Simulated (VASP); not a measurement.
# CdPt (P4/mmm) in VASP: a series of runs, part 2 of 2

VASP 6.6.1. The steps go on from the part before.

## 5. Single point, r2SCAN

This run uses another cell than the first one, of 18.43 Å³/atom.

Contents of POSCAR:

```
CdPt
1.0
    3.0583005510      0.0000000000      0.0000000000
    0.0000000000      3.0583005510      0.0000000000
    0.0000000000      0.0000000000      3.9398959519
Cd Pt
1 1
Direct
    0.0000000000      0.0000000000      0.0000000000
    0.5000000000      0.5000000000      0.5000000000
```

Contents of INCAR.step1:

```
ALGO     = Normal         # electronic algorithm
EDIFF    = 1E-4           # SCF threshold, eV
ENCUT    = 520            # plane-wave cutoff, eV
GGA      = PE             # functional
ISMEAR   = 1              # smearing method
LASPH    = T              # aspherical terms in the spheres
LCHARG   = F              # write CHGCAR
LREAL    = F              # projectors in reciprocal space
LWAVE    = T              # write WAVECAR
NBANDS   = 18             # bands
NELM     = 80             # most SCF steps
PREC     = Accurate       # precision mode
SIGMA    = 0.1            # smearing width, eV
```

Contents of INCAR.step2:

```
ALGO     = Normal         # electronic algorithm
EDIFF    = 1E-6           # SCF threshold, eV
ENCUT    = 520            # plane-wave cutoff, eV
ISIF     = 2              # what is computed and relaxed
ISMEAR   = 1              # smearing method
ISTART   = 1            
LASPH    = T              # aspherical terms in the spheres
LCHARG   = F              # write CHGCAR
LMIXTAU  = T            
LREAL    = F              # projectors in reciprocal space
LWAVE    = F              # write WAVECAR
METAGGA  = R2SCAN         # meta-GGA
NBANDS   = 18             # bands
NELM     = 80             # most SCF steps
PREC     = Accurate       # precision mode
SIGMA    = 0.1            # smearing width, eV
```

Contents of KPOINTS:

```
k-points
0
Gamma
  8 8 6
```

Potentials or basis: VASP PAW PBE potentials, release 64 (Cd, Pt).

Run with:

```
$ cat potpaw_PBE.64/Cd/POTCAR potpaw_PBE.64/Pt/POTCAR > POTCAR
$ cp INCAR.step1 INCAR
$ mpirun -np 1 vasp_std > vasp.out
$ cp INCAR.step2 INCAR
$ mpirun -np 1 vasp_std > vasp.out
```

OUTCAR:

```text
EDIFF = 1E-6
   ENCUT = 520
   ISIF = 2
   ISMEAR = 1
   ISTART = 1
   LASPH = T
   LREAL = F
   METAGGA = R2SCAN
   NELM = 80
   PREC = Accurate

 ion  position               nearest neighbor table
   1  0.000  0.000  0.000-   2 2.93   2 2.93   2 2.93   2 2.93   2 2.93   2 2.93   2 2.93   2 2.93

   2  0.500  0.500  0.500-   1 2.93   1 2.93   1 2.93   1 2.93   1 2.93   1 2.93   1 2.93   1 2.93

  LATTYP: Found a simple tetragonal cell.
 ALAT       =     3.0583005510
 C/A-ratio  =     1.2882631665

  Lattice vectors:

 A1 = (   3.0583005510,   0.0000000000,   0.0000000000)
 A2 = (   0.0000000000,   3.0583005510,   0.0000000000)
 A3 = (   0.0000000000,   0.0000000000,   3.9398959519)

Analysis of symmetry for initial positions (statically):
=====================================================================
 Subroutine PRICEL returns:
 Original cell was already a primitive cell.

 Routine SETGRP: Setting up the symmetry group for a
 simple tetragonal supercell.

 Subroutine GETGRP returns: Found 16 space group operations
 (whereof 16 operations were pure point group operations)
 out of a pool of 16 trial point group operations.

The static configuration has the point symmetry D_4h.

Analysis of symmetry for dynamics (positions and initial velocities):
=====================================================================
 Subroutine PRICEL returns:
 Original cell was already a primitive cell.

 Routine SETGRP: Setting up the symmetry group for a
 simple tetragonal supercell.

 Subroutine GETGRP returns: Found 16 space group operations
 (whereof 16 operations were pure point group operations)
 out of a pool of 16 trial point group operations.

The dynamic configuration has the point symmetry D_4h.

 Subroutine INISYM returns: Found 16 space group operations
 (whereof 16 operations are pure point group operations),
 and found     1 'primitive' translations

[... 110 lines left out ...]
   EFERMI_NEDOS =   21; number of points for ismear=-14 and -15
   IALGO  =     38    algorithm
   IMIX   =      4    mixing-type and parameters
     AMIX     =   0.40;   BMIX     =  1.00
     AMIX_MAG =   1.60;   BMIX_MAG =  1.00
  volume/ion in A,a.u.               =      18.43       124.34
  Fermi-wavevector in a.u.,A,eV,Ry     =   1.378481  2.604951 25.853915  1.900209
  Thomas-Fermi vector in A             =   2.503538
   LORBIT       =      0    0 simple, 1 ext, 2 COOP (PROOUT), +10 PAW based schemes
   METAGGA = R2SCAN    functional components
   LHFCALC =     F    Hartree Fock is set to
   AEXX    =    0.0000 exact exchange contribution
   IVDW    =     0    specifies the selected vdW correction
   LEPSILON=     F    determine dielectric tensor
   LRPA    =     F    only Hartree local field effects (RPA)
 non-spin polarized calculation
 Methfessel and Paxton  Order N= 1 SIGMA  =   0.10
  energy-cutoff  :      520.00
  volume of cell :       36.85
 maximum number of plane-waves:      1016
 NGX is ok and might be reduce to    24
   NGX = 11   NGY = 11   NGZ = 15

 number of electron      21.9999997 magnetization

 Free energy of the ion-electron system (eV)
  ---------------------------------------------------
  ext. energy  EPLUGINS =         0.00000000
  ---------------------------------------------------
  free energy    TOTEN  =       -72.28304844 eV

  energy without entropy =      -72.28182430  energy(sigma->0) =      -72.28264039

 E-fermi :   5.4972     XC(G=0): -12.9384

 val. band max:        5.4826734055   @ k =   0.3750   0.2500   0.5000
 cond. band min:       5.4978021892   @ k =   0.5000   0.5000   0.0000
 fundamental gap:      0.0151287837
 Fermi energy:         5.4971721846

 k-point     1 :       0.0000    0.0000    0.0000
  band No.  band energies     occupation
      1      -4.0018      2.00000
      2      -3.7558      2.00000
      3      -3.4846      2.00000
      4      -3.0144      2.00000
      5      -3.0144      2.00000
      6      -2.7945      2.00000
[... 481 lines left out ...]
      5      -2.9304      2.00000
      6       0.9423      2.00000
[... 10 lines left out ...]
     17      18.6357      0.00000
     18      19.7726      0.00000

 [... further k-points ...]

------------------------ aborting loop because EDIFF is reached ----------------------------------------

  FORCE on cell =-STRESS in cart. coord.  units (eV):
  Direction    XX          YY          ZZ          XY          YZ          ZX
  --------------------------------------------------------------------------------------
  -------------------------------------------------------------------------------------
  Total       -2.1529226     -2.1529226     -2.1322271      0.0000000     -0.0000000      0.0000000
  in kB      -93.6038931    -93.6038931    -92.7041048      0.0000000     -0.0000000      0.0000000
  external PRESSURE =     -93.3039637 kB  Pullay stress =       0.0000000 kB

 VOLUME and BASIS-vectors are now :
 -----------------------------------------------------------------------------
  energy-cutoff  :      520.00
  volume of cell :       36.85
      direct lattice vectors                 reciprocal lattice vectors
     3.058300551  0.000000000  0.000000000     0.326978982  0.000000000  0.000000000
     0.000000000  3.058300551  0.000000000     0.000000000  0.326978982  0.000000000
     0.000000000  0.000000000  3.939895952     0.000000000  0.000000000  0.253813809

 POSITION                                       TOTAL-FORCE (eV/Angst)
 -----------------------------------------------------------------------------------
      0.00000      0.00000      0.00000         0.000000      0.000000      0.000000
      1.52915      1.52915      1.96995         0.000000      0.000000      0.000000
 -----------------------------------------------------------------------------------
    total drift:                                0.000000      0.000000     -0.000000

  FREE ENERGIE OF THE ION-ELECTRON SYSTEM (eV)
  ---------------------------------------------------
  free  energy   TOTEN  =       -72.2830484391 eV

  energy  without entropy=      -72.2818243018  energy(sigma->0) =      -72.28264039
```

It took 75 s on 1 thread of Oxide Virtual Turin-like, shared host; peak memory 0.15 GiB.

Results:

```yaml
Free_energy: -72.2830 eV
Pressure: -9.3 GPa
Band_gap_on_the_k_mesh: zero (bands 11 and 12 overlap by 5.33 eV)
```

Stress tensor (GPa, compression positive):
```
-9.36  0.00  0.00
 0.00 -9.36  0.00
 0.00  0.00 -9.27
```

Levels at points of the mesh, in eV from the Fermi level:
| k point | band 9 | band 10 | band 11 | band 12 | band 13 | band 14 |
| --- | --- | --- | --- | --- | --- | --- |
| (0.00, 0.00, 0.00) | -1.41 | -1.41 | -0.95 | 2.03 | 7.06 | 8.79 |
| (0.50, 0.00, 0.00) | -3.12 | -2.17 | -1.55 | 0.82 | 8.78 | 8.92 |
| (0.50, 0.50, 0.00) | -2.05 | 0.00 | 0.36 | 0.36 | 4.36 | 5.57 |
| (0.00, 0.00, 0.50) | -2.14 | -2.00 | -2.00 | -1.01 | 13.51 | 13.51 |
| (0.50, 0.00, 0.50) | -1.40 | -1.35 | -1.24 | -0.61 | 2.33 | 3.62 |
| (0.50, 0.50, 0.50) | -1.54 | 0.01 | 3.90 | 5.10 | 5.10 | 5.10 |

Caveat: the cell stands under tension; the PAW data sets were made with another functional, which shifts forces and pressure a little; spin-orbit coupling is left out, which moves the levels of the heavy elements.

## 6. Single point, r2SCAN

This run uses another cell than the first one, of 18.85 Å³/atom.

Contents of POSCAR:

```
CdPt
1.0
    3.0818268644      0.0000000000      0.0000000000
    0.0000000000      3.0818268644      0.0000000000
    0.0000000000      0.0000000000      3.9702040349
Cd Pt
1 1
Direct
    0.0000000000      0.0000000000      0.0000000000
    0.5000000000      0.5000000000      0.5000000000
```

Contents of INCAR.step1:

```
  PREC = Accurate
  ENCUT = 520
  ISMEAR = 1
  SIGMA = 0.1
  LREAL = F
  LASPH = T
  NELM = 60
  NBANDS = 18
  GGA = PE
  ALGO = Normal
  EDIFF = 1E-4
  LWAVE = T
  LCHARG = F
```

Contents of INCAR.step2:

```
  PREC = Accurate
  ENCUT = 520
  EDIFF = 1E-7
  ISMEAR = 1
  SIGMA = 0.1
  LREAL = F
  LASPH = T
  NELM = 60
  ALGO = Normal
  ISIF = 2
  LWAVE = F
  LCHARG = F
  METAGGA = R2SCAN
  LMIXTAU = T
  NBANDS = 18
  ISTART = 1
```

Contents of KPOINTS:

```
Automatic mesh
0
Gamma
  8 8 6
```

Potentials or basis: VASP PAW PBE potentials, release 64 (Cd, Pt).

Run with:

```
$ cat potpaw_PBE.64/Cd/POTCAR potpaw_PBE.64/Pt/POTCAR > POTCAR
$ cp INCAR.step1 INCAR
$ mpirun -np 1 vasp_std > vasp.out
$ cp INCAR.step2 INCAR
$ mpirun -np 1 vasp_std > vasp.out
```

It took 1.8 min on 1 thread of Oxide Virtual Turin-like, shared host; peak memory 0.15 GiB.

The run converged. Its results:

| Property | Result |
| --- | --- |
| Free energy | -72.2270 eV |
| Pressure | -11.6 GPa |
| Band gap on the k mesh | zero (bands 11 and 12 overlap by 5.17 eV) |

Stress tensor (GPa, compression positive):
```
-11.57   0.00   0.00
  0.00 -11.57   0.00
  0.00   0.00 -11.66
```

Levels at points of the mesh, in eV from the Fermi level:
| k point | band 9 | band 10 | band 11 | band 12 | band 13 | band 14 |
| --- | --- | --- | --- | --- | --- | --- |
| (0.00, 0.00, 0.00) | -1.37 | -1.37 | -0.93 | 2.05 | 6.85 | 8.70 |
| (0.50, 0.00, 0.00) | -3.07 | -2.09 | -1.50 | 0.78 | 8.65 | 8.81 |
| (0.50, 0.50, 0.00) | -2.01 | -0.01 | 0.42 | 0.42 | 4.22 | 5.39 |
| (0.00, 0.00, 0.50) | -2.07 | -1.93 | -1.93 | -0.98 | 13.29 | 13.29 |
| (0.50, 0.00, 0.50) | -1.37 | -1.33 | -1.15 | -0.53 | 2.24 | 3.49 |
| (0.50, 0.50, 0.50) | -1.49 | 0.00 | 3.79 | 4.95 | 5.05 | 5.05 |

Caveat: the cell stands under tension; the PAW data sets were made with another functional, which shifts forces and pressure a little; spin-orbit coupling is left out, which moves the levels of the heavy elements.

## 7. Overview

```tsv
cell	gap on the mesh (eV)	pressure (GPa)
a = 2.985, b = 2.985, c = 3.846 Å, 2 atoms	none	0.0
a = 3.010, b = 3.010, c = 3.878 Å, 2 atoms	none	-3.6
a = 3.034, b = 3.034, c = 3.909 Å, 2 atoms	none	-6.7
a = 3.058, b = 3.058, c = 3.940 Å, 2 atoms	none	-9.3
a = 3.082, b = 3.082, c = 3.970 Å, 2 atoms	none	-11.6
```

Alike in all rows: task single point; level r2SCAN; potentials or basis VASP PAW PBE potentials, release 64 (Cd, Pt); no spin polarisation; k mesh 8 × 8 × 6; cutoff (eV) 520; smearing methfessel-paxton 0.1 eV.

Caveats: the PAW data sets were made with another functional, which shifts forces and pressure a little; spin-orbit coupling is left out, which moves the levels of the heavy elements; the cell stands under tension (at least some runs).

Absolute energies hang on the potentials; compare differences alone.

The gap in the log of VASP goes by the Fermi energy; the results here count the filled bands.